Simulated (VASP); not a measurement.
# The (0 0 1) face of CaGe2 in VASP, part 2 of 3

Aim: model the (0 0 1) face of CaGe2 by a slab and find how far its highest filled level lies below the vacuum. The start is a computed cell from the Materials Project.

VASP 6.6.1; PBEsol; plane waves and PAW (Ca_pv, Ge).

So far. Step 2 (Surface relaxation): The run ended after 18 ionic steps, 0.033 eV below its first step, once the forces on the free atoms met EDIFFG = -0.03.

**3. Potential and states of the slab**

A static run writes the electrostatic potential without exchange and correlation (LVHAR), which is flat in the vacuum and gives the level to count from. The dipole correction cancels the field that unlike faces would set up across the vacuum.

Input file INCAR:

```
SYSTEM = Ca2Ge3
PREC = Normal
ENCUT = 300
EDIFF = 1E-06
NELM = 120
ISMEAR = 1
SIGMA = 0.1
LREAL = .FALSE.
ALGO = Fast
GGA = PS
NBANDS = 52
LORBIT = 11
LWAVE = .TRUE.
LCHARG = .TRUE.
IDIPOL = 3
LDIPOL = .TRUE.
DIPOL = 0.5 0.5 0.497
LVHAR = .TRUE.
LVACPOTAV = .TRUE.
LELF = .TRUE.
NEDOS = 1500
```

Input file POSCAR:

```
Ca2Ge3
1.0
    4.0492757541      0.0000000000      0.0000000000
   -2.0246378771      3.5067756700      0.0000000000
    0.0000000000      0.0000000000     30.3883686511
Ca Ge
4 6
Direct
    0.0000000000      0.0000000000      0.2468049600
    0.6666666700      0.3333333300      0.4190385600
    0.6666666700      0.3333333300      0.5764037115
    0.3333333300      0.6666666700      0.7446081293
    0.6666666700      0.3333333300      0.3143697300
    0.0000000000      0.0000000000      0.3514737900
    0.3333333300      0.6666666700      0.4827919400
    0.0000000000      0.0000000000      0.5158107430
    0.3333333300      0.6666666700      0.6435201152
    0.6666666700      0.3333333300      0.6800617450
```

Input file KPOINTS:

```
Automatic mesh
0
Gamma
6 6 1
0 0 0
```

Potentials, in the order of the species: Ca_pv and Ge (PBE family, release 64).

The run is started by

```
> mpirun -np 4 vasp_std
```

Log:

```text
[banner, memory and clock lines left out]
running    4 mpi-ranks, on    1 nodes
 distrk:  each k-point on    4 cores,    1 groups
 distr:  one band on    1 cores,    4 groups

 POSCAR found type information on POSCAR CaGe
 POSCAR found :  2 types and      10 ions
 [... a notice as in an earlier step ...]

 LDA part: xc-table for (Slater+PW92), standard interpolation
 POSCAR, INCAR and KPOINTS ok, starting setup
 FFT: planning ... GRIDC
 FFT: planning ... GRID_SOFT
 FFT: planning ... GRID
 WAVECAR not read
 entering main loop
       N       E                     dE             d eps       ncg     rms          rms(c)
DAV:   1     0.508423924428E+03    0.50842E+03   -0.14737E+04   924   0.847E+02
DAV:   2     0.513797623398E+02   -0.45704E+03   -0.43425E+03   728   0.325E+02
DAV:   3    -0.357150272618E+02   -0.87095E+02   -0.83865E+02   932   0.119E+02
DAV:   4    -0.432263342296E+02   -0.75113E+01   -0.74397E+01  1040   0.396E+01
DAV:   5    -0.436176637646E+02   -0.39133E+00   -0.39110E+00  1136   0.926E+00    0.575E+00
RMM:   6    -0.450694661481E+02   -0.14518E+01   -0.35091E+00  1230   0.498E+00    0.621E+00
RMM:   7    -0.561430961415E+02   -0.11074E+02   -0.22312E+00  1287   0.374E+00    0.115E+01
RMM:   8    -0.418865115671E+02    0.14257E+02   -0.45264E-01  1125   0.286E+00    0.307E+00
RMM:   9    -0.418260316610E+02    0.60480E-01   -0.46900E-01  1208   0.201E+00    0.198E+00
RMM:  10    -0.416067143365E+02    0.21932E+00   -0.12402E-01  1258   0.135E+00    0.137E+00
RMM:  11    -0.413986263240E+02    0.20809E+00   -0.44351E-02  1238   0.857E-01    0.671E-01
RMM:  12    -0.413776621408E+02    0.20964E-01   -0.16886E-02  1275   0.522E-01    0.402E-01
RMM:  13    -0.413750117464E+02    0.26504E-02   -0.18833E-02  1238   0.476E-01    0.157E-01
RMM:  14    -0.413728477353E+02    0.21640E-02   -0.47410E-03  1329   0.224E-01    0.101E-01
RMM:  15    -0.413725057143E+02    0.34202E-03   -0.95167E-04  1352   0.881E-02    0.639E-02
RMM:  16    -0.413724226192E+02    0.83095E-04   -0.44061E-04  1299   0.587E-02    0.350E-02
WARNING in EDDRMM: call to ZHEGV failed, returncode =   6  3     10
RMM:  17    -0.413723563350E+02    0.66284E-04   -0.20489E-04  1292   0.384E-02    0.167E-02
RMM:  18    -0.413723655517E+02   -0.92167E-05   -0.67849E-05  1273   0.204E-02    0.116E-02
RMM:  19    -0.413723671544E+02   -0.16027E-05   -0.20762E-05  1233   0.125E-02    0.682E-03
RMM:  20    -0.413723726311E+02   -0.54767E-05   -0.92862E-06  1098   0.753E-03    0.400E-03
RMM:  21    -0.413723727062E+02   -0.75121E-07   -0.47916E-06   972   0.543E-03
|                                                                             |
|           W    W    AA    RRRRR   N    N  II  N    N   GGGG   !!!           |
|           W    W   A  A   R    R  NN   N  II  NN   N  G    G  !!!           |
|           W    W  A    A  R    R  N N  N  II  N N  N  G       !!!           |
|           W WW W  AAAAAA  RRRRR   N  N N  II  N  N N  G  GGG   !            |
|           WW  WW  A    A  R   R   N   NN  II  N   NN  G    G                |
|           W    W  A    A  R    R  N    N  II  N    N   GGGG   !!!           |
|                                                                             |
|     Did not find any points to average over, which means that no vacuum     |
|     field-free region was found. Please increase the size of  your cell     |
|     in the dimension of the dipole correction to obtain accurate            |
|     workfunction values.                                                    |
|                                                                             |

   1 F= -.41372373E+02 E0= -.41372786E+02  d E =0.124077E-02
 writing wavefunctions
```

Wall time 29 s (4 MPI ranks of Intel Xeon Platinum 8259CL at 2.50GHz (Skylake/Cascade Lake), shared host); peak memory 0.61 GiB; 1.9 min of CPU time.

OUTCAR, selected parts (step 3):

```text
 Subroutine GETGRP returns: Found  6 space group operations
 (whereof  6 operations were pure point group operations)

The static configuration has the point symmetry C_3v.

 Found      7 irreducible k-points:

   k-points           NKPTS =      7   k-points in BZ     NKDIM =      7   number of bands    NBANDS=     52

   NELECT =      56.0000    total number of electrons

 dipolmoment           0.000000      0.000000     -0.002863 electrons x Angstroem

 E-fermi :   0.9674

 k-point     1 :       0.0000    0.0000    0.0000
  band No.  band energies     occupation
    ...
     24       0.2106      2.00000
     25       0.2106      2.00000
     26       0.3334      2.00000
     27       0.3334      2.00000
     28       0.5346      2.00000
     29       1.2233     -0.00177
     30       1.2977     -0.00003
     31       1.4598     -0.00000
     32       1.7176     -0.00000
     33       2.0917     -0.00000
    ...

 k-point     2 :       0.1667   -0.0000    0.0000
  band No.  band energies     occupation
    ...
     25      -0.2863      2.00000
     26      -0.1800      2.00000
     27       0.3281      2.00000
     28       0.8805      2.01127
     29       0.9978      0.51073
     30       1.6967     -0.00000
     31       1.7898     -0.00000
     32       1.9954     -0.00000
     33       2.4402     -0.00000
     34       2.4999     -0.00000
    ...

  Total       -2.6941172     -2.6941172     -1.6101768      0.0000000      0.0000000      0.0000000
  in kB      -10.0030940    -10.0030940     -5.9784888      0.0000000      0.0000000      0.0000000
  external PRESSURE =      -8.6615589 kB  Pullay stress =       0.0000000 kB

 POSITION                                       TOTAL-FORCE (eV/Angst)
 -----------------------------------------------------------------------------------
      0.00000      0.00000      7.50000         0.000000      0.000000      0.297506
      2.02464      1.16893     12.73390         0.000000     -0.000000      0.072412
      2.02464      1.16893     17.51597         0.000000      0.000000     -0.003642
     -0.00000      2.33785     22.62743         0.000000     -0.000000      0.003565
      2.02464      1.16893      9.55318        -0.000000      0.000000     -0.016157
      0.00000      0.00000     10.68072        -0.000000      0.000000     -0.159750
     -0.00000      2.33785     14.67126        -0.000000      0.000000     -0.182825
      0.00000      0.00000     15.67465        -0.000000      0.000000     -0.012073
     -0.00000      2.33785     19.55553        -0.000000      0.000000      0.017058
      2.02464      1.16893     20.66597         0.000000     -0.000000     -0.016094
 -----------------------------------------------------------------------------------
    total drift:                               -0.000001     -0.000001      0.002009

  FREE ENERGIE OF THE ION-ELECTRON SYSTEM (eV)
  ---------------------------------------------------
  free  energy   TOTEN  =       -41.3723727062 eV

  energy  without entropy=      -41.3736134772  energy(sigma->0) =      -41.37278630

 vacuum level on the upper side and lower side of the slab         4.365         4.407

 total charge
# of ion       s       p       d       tot
------------------------------------------
    1        0.250   6.109   0.362   6.721
    2        0.210   6.151   0.505   6.866
    3        0.216   6.160   0.537   6.913
    4        0.251   6.122   0.396   6.769
    5        1.162   1.171   0.041   2.374
    6        1.163   1.173   0.038   2.374
    7        1.168   1.209   0.043   2.420
    8        1.171   1.218   0.044   2.432
    9        1.165   1.181   0.040   2.385
   10        1.162   1.188   0.043   2.393
--------------------------------------------------
tot          7.917  31.681   2.047  41.645

[... 5 parts as in an earlier step ...]

[... 6 further parts left out ...]
```

Numbers from this step:

| Quantity | Value |
| --- | --- |
| electronic cycles | 21 |
| Fermi energy | 0.9674 eV |
| DOS at the Fermi level | 6.037 states/eV/cell |
| dipole moment | 0, 0, -0.002863 e·Å |
| vacuum levels | 4.365, 4.407 eV |
| work functions of the upper and lower face | 3.398, 3.440 eV |

The density of states has structure finer than the step of the table below, so its rows give means over 0.5 eV, whole bins alone (the curve runs from -12.0 to 6.39 eV). Peaks (eV: height): total 2.31: 16.5, 3.06: 16.2, 3.73: 17.3, 3.98: 18.7; Ca s -2.76: 0.589, 2.00: 0.685, 3.98: 0.887, 4.42: 0.716; Ca p -1.65: 0.553, 0.15: 0.490, 2.13: 0.496, 2.56: 0.434; Ca d 3.06: 9.23, 3.73: 11.5, 3.98: 11.0, 4.35: 10.2; Ge s -9.44: 5.65, -7.46: 4.95, -6.59: 3.62, -6.22: 3.61.

Means over bins of 0.062 eV. Density of states against energy, zero at the Fermi level; means over each step; values in states/eV/cell:

```csv
energy (eV),total,Ca s,Ca p,Ca d,Ge s,Ge p
-11.5,0.810,0.0161,0.00829,0.00194,0.475,0.0144
-11.0,2.54,0.0358,0.0299,0.0120,1.44,0.0660
-10.5,1.71,0.0218,0.0208,0.0116,0.986,0.0568
-10.0,2.83,0.0203,0.0311,0.0300,1.62,0.125
-9.5,3.35,0.0327,0.0365,0.0379,1.95,0.155
-9.0,0.431,1.1e-4,0.00477,0.00835,0.277,0.0338
-8.5,1.07,0.00727,0.0113,0.0165,0.603,0.0758
-8.0,1.72,0.00942,0.0180,0.0312,0.910,0.174
-7.5,3.13,0.00245,0.0339,0.0675,1.71,0.266
-7.0,0.639,0.00844,0.00781,0.0160,0.385,0.0761
-6.5,2.97,0.0660,0.0379,0.0637,1.55,0.245
-6.0,1.89,0.0827,0.0267,0.0342,0.928,0.150
-5.5,0.805,0.0237,0.0188,0.0166,0.403,0.0737
-5.0,0.185,0.00940,0.00450,0.00297,0.00612,0.0696
-4.5,0.0254,0.00595,0.00207,0.00145,2.5e-4,0.0289
-4.0,3.09,0.179,0.0665,0.0955,0.0693,1.10
-3.5,6.48,0.319,0.179,0.244,0.224,2.13
-3.0,5.20,0.225,0.163,0.209,0.133,1.87
-2.5,4.60,0.131,0.109,0.278,0.113,1.71
-2.0,6.54,0.186,0.188,0.581,0.0856,2.34
-1.5,6.68,0.171,0.285,0.814,0.0937,2.01
-1.0,2.25,0.0265,0.0434,0.267,0.0334,0.861
-0.5,2.47,0.157,0.0792,0.316,0.125,0.412
0.0,6.43,0.320,0.268,1.33,0.139,0.635
0.5,4.95,0.142,0.179,1.09,0.292,0.481
1.0,7.11,0.107,0.232,2.40,0.209,0.572
1.5,9.93,0.246,0.212,3.73,0.404,1.13
2.0,11.3,0.332,0.331,4.37,0.420,1.32
2.5,13.4,0.222,0.339,6.19,0.557,1.28
3.0,12.0,0.113,0.209,7.29,0.323,0.793
3.5,10.7,0.246,0.192,6.48,0.216,0.762
4.0,13.2,0.382,0.180,8.49,0.215,0.910
4.5,9.09,0.368,0.164,6.16,0.107,0.529
5.0,0.395,0.00116,0.0254,0.235,0.0120,0.0262
5.5,-0.00236,0,0,0,0,0
6.0,0,0,0,0,0,0
```

The planar average of the electrostatic potential oscillates, so the rows of the table below give means over windows of 1 Å about each position, cut where the curve ends. Its maxima inside the range that stand out by 2 % of the span (Å: eV): 8.6: -0.559, 11.7: -0.506, 13.7: -1.39, 16.6: -1.96, 18.6: -0.494, 21.6: -1.06. Its minima: 7.5: -6.56, 10.1: -7.49, 12.7: -5.97, 15.2: -9.05, 17.5: -5.89, 20.1: -7.65, 22.7: -6.44.

Zero at the Fermi level. The planar average of the electrostatic potential by height; means over each step:

```csv
height (Å),planar average of the electrostatic potential (eV)
0,3.44
1,3.45
2,3.45
3,3.44
4,3.38
5,3.04
6,1.39
7,-4.04
8,-3.81
9,-2.62
10,-6.07
11,-3.54
12,-2.29
13,-4.69
14,-3.08
15,-7.26
16,-4.63
17,-3.80
18,-3.49
19,-2.64
20,-6.21
21,-3.64
22,-3.18
23,-4.65
24,0.932
25,2.90
26,3.32
27,3.39
28,3.40
29,3.41
30,3.41
```

Density of states in the PAW spheres, an atom over height of the layer and energy from the Fermi level.

Values in states/eV, 22 rows by 10 columns, each cell a mean:
```
 0.23  0.11  0.10  0.18  0.15  0.15  0.21  0.12  0.12  0.44
 0.79  0.17  0.20  0.30  0.09  0.10  0.27  0.19  0.18  0.66
 0.28  0.10  0.09  0.07  0.06  0.06  0.06  0.07  0.07  0.22
 0.06  0.08  0.08  0.12  0.15  0.15  0.13  0.10  0.10  0.06
 0.11  0.29  0.33  0.12  0.13  0.13  0.12  0.28  0.25  0.11
 0.32  0.41  0.46  0.33  0.24  0.24  0.34  0.44  0.38  0.33
 0.20  0.44  0.47  0.35  0.51  0.52  0.38  0.50  0.47  0.22
 0.09  0.28  0.26  0.10  0.14  0.15  0.10  0.24  0.27  0.10
 0.17  0.44  0.39  0.18  0.35  0.35  0.20  0.41  0.47  0.19
 0.11  0.29  0.26  0.16  0.48  0.48  0.17  0.24  0.27  0.12
 0.14  0.43  0.43  0.22  0.33  0.32  0.23  0.45  0.46  0.16
 0.02  0.07  0.07  0.10  0.27  0.27  0.11  0.08  0.08  0.02
 0.01  0.04  0.04  0.09  0.27  0.27  0.10  0.06  0.05  0.01
 0.00  0.00  0.00  0.01  0.04  0.04  0.01  0.00  0.00  0.00
 0.00  0.00  0.00  0.00  0.02  0.02  0.00  0.00  0.00  0.00
 0.01  0.07  0.08  0.02  0.12  0.12  0.02  0.09  0.08  0.02
 0.03  0.16  0.16  0.02  0.01  0.01  0.02  0.13  0.13  0.03
 0.03  0.29  0.29  0.06  0.18  0.18  0.07  0.30  0.30  0.03
 0.02  0.25  0.25  0.04  0.25  0.25  0.04  0.26  0.26  0.02
 0.00  0.02  0.01  0.02  0.27  0.28  0.02  0.00  0.00  0.00
 0.03  0.52  0.53  0.02 -0.01 -0.01  0.03  0.55  0.54  0.03
 0.01  0.12  0.12  0.03  0.46  0.46  0.03  0.12  0.12  0.01
```
Columns: height of the layer (Å) from 7.5 to 22.6 (not evenly spaced); rows upwards: energy from the Fermi level (eV) from -7.9 to 0.5.

Force by atom:

```csv
atom,x (eV/Å),y (eV/Å),z (eV/Å),size
Ca1,0.000,0.000,0.298,0.298
Ca2,0.000,0.000,0.072,0.072
Ca3,0.000,0.000,-0.004,0.004
Ca4,0.000,0.000,0.004,0.004
Ge5,0.000,0.000,-0.016,0.016
Ge6,0.000,0.000,-0.160,0.160
Ge7,0.000,0.000,-0.183,0.183
Ge8,0.000,0.000,-0.012,0.012
Ge9,0.000,0.000,0.017,0.017
Ge10,0.000,0.000,-0.016,0.016
```

Valence density in the ca plane at fractional y = 0.333, with atoms of Ca and Ge within 0.2 Å of it. It is the smooth field of the valence electrons, not physical close to the nuclei.

Values in e/Å³, 6 rows by 16 columns, each cell a mean:
```
0.0 0.0 0.0 0.0 0.0 0.0 0.0 0.1 0.2 0.3 0.2 0.2 0.6 0.1 0.1 0.1
0.0 0.0 0.0 0.0 0.0 0.0 0.0 0.1 0.3 0.2 0.2 0.7 3.2 0.4 0.1 0.1
0.0 0.0 0.0 0.0 0.0 0.0 0.0 0.1 0.3 0.3 0.2 0.5 2.5 0.3 0.1 0.1
0.0 0.0 0.0 0.0 0.0 0.0 0.0 0.1 0.2 0.3 0.2 0.1 0.3 0.1 0.2 0.1
0.0 0.0 0.0 0.0 0.0 0.0 0.1 0.1 0.1 0.1 0.2 0.1 0.1 0.1 0.3 0.3
0.0 0.0 0.0 0.0 0.0 0.0 0.1 0.1 0.1 0.2 0.2 0.1 0.1 0.1 0.3 0.2
```
Columns run along c (16.0 Å, from fractional 0.02 to 0.54 of the cell), rows up along a (4.0 Å). Atoms in or near the plane, at fractional coordinates: Ca at (0.42, 0.67), Ge at (0.31, 0.67).

Electrostatic potential energy in the ca plane at fractional y = 0.333, with atoms of Ca and Ge within 0.2 Å of it. With pseudopotentials it is smooth inside the atoms' cores, unlike the true potential.

Ten even steps from '0' (-29 eV) to '9' (4 eV), each cell a mean:
```
99999999999999999988899877789998766788999998
99999999999999999999998510168987521368999998
99999999999999999999997125127886200047899998
99999999999999999999997149417885100037899998
99999999999999999999998213028886200147899998
99999999999999999999998631368987533468999998
99999999999999999988889887889998877788999998
99999999999999999887889999988899988899888888
99999999999999998877788999988899999999887788
99999999999999998877788999988899999999887888
99999999999999999888889999988899988899888888
```
Columns run along c (16.0 Å, from fractional 0.02 to 0.54 of the cell; values clipped at the 3rd and 97th percentile), rows up along a (4.0 Å). Atoms in or near the plane, at fractional coordinates: Ca at (0.42, 0.67), Ge at (0.31, 0.67).

ELF in the ca plane at fractional y = 0.333, with atoms of Ca and Ge within 0.2 Å of it. It is the smooth field of the valence electrons, not physical close to the nuclei.

Ten even steps from '0' (0.00) to '9' (0.90), each cell a mean:
```
00000000001235553111247888776421122112344442
00000000001234554323579988876311222210122210
00000000001234555445799986776312100220001100
00000000001234555445799975676312100120000000
00000000001234555434689987776312200220011100
00000000001234554322468988876411222211222221
00000000001235542100135777776531111113455553
00000000001245541000002345566653100246677776
00000000001245531011100123456665322467788887
00000000001245531011000234556665311357788877
00000000001245541000012455666653100135667766
```
Columns run along c (16.0 Å, from fractional 0.02 to 0.54 of the cell), rows up along a (4.0 Å). Atoms in or near the plane, at fractional coordinates: Ca at (0.42, 0.67), Ge at (0.31, 0.67).

The density of states holds every band computed, so its fall toward the upper end of the range is no gap.

The map of layer states is cut here 0.5 eV above the Fermi level, so it leaves out the states above that.

The vacuum level lies 3.40 eV above the Fermi level at the upper face; the two faces differ by 0.04 eV, the step that the slab's dipole of -0.003 e·Å makes.

The program warns that it found no field-free vacuum at its default tolerance, so these levels carry more doubt.

On this mesh the fine structure of the density of states is sampling noise, and high empty states may be cut by the number of bands.

[end of part 2 of 3]

[Lines on the potential files, build, host, timing and source positions are cut from VASP's logs without a mark.]

[Logs are printed without paths, hosts, clocks, repeated set-up lines and the standing remarks that a program may print on its own settings, such as how far it seeks lower states.]

[Hosts, paths, dates, database ids (printed as entryN), source tags and the programs' standing remarks are cut or masked in the printed files.]

[In band tables of VASP the shares of atoms and orbitals are scaled to a sum of 1 inside the atoms' spheres.]

[Runs that stopped without an error message from VASP are left out.]
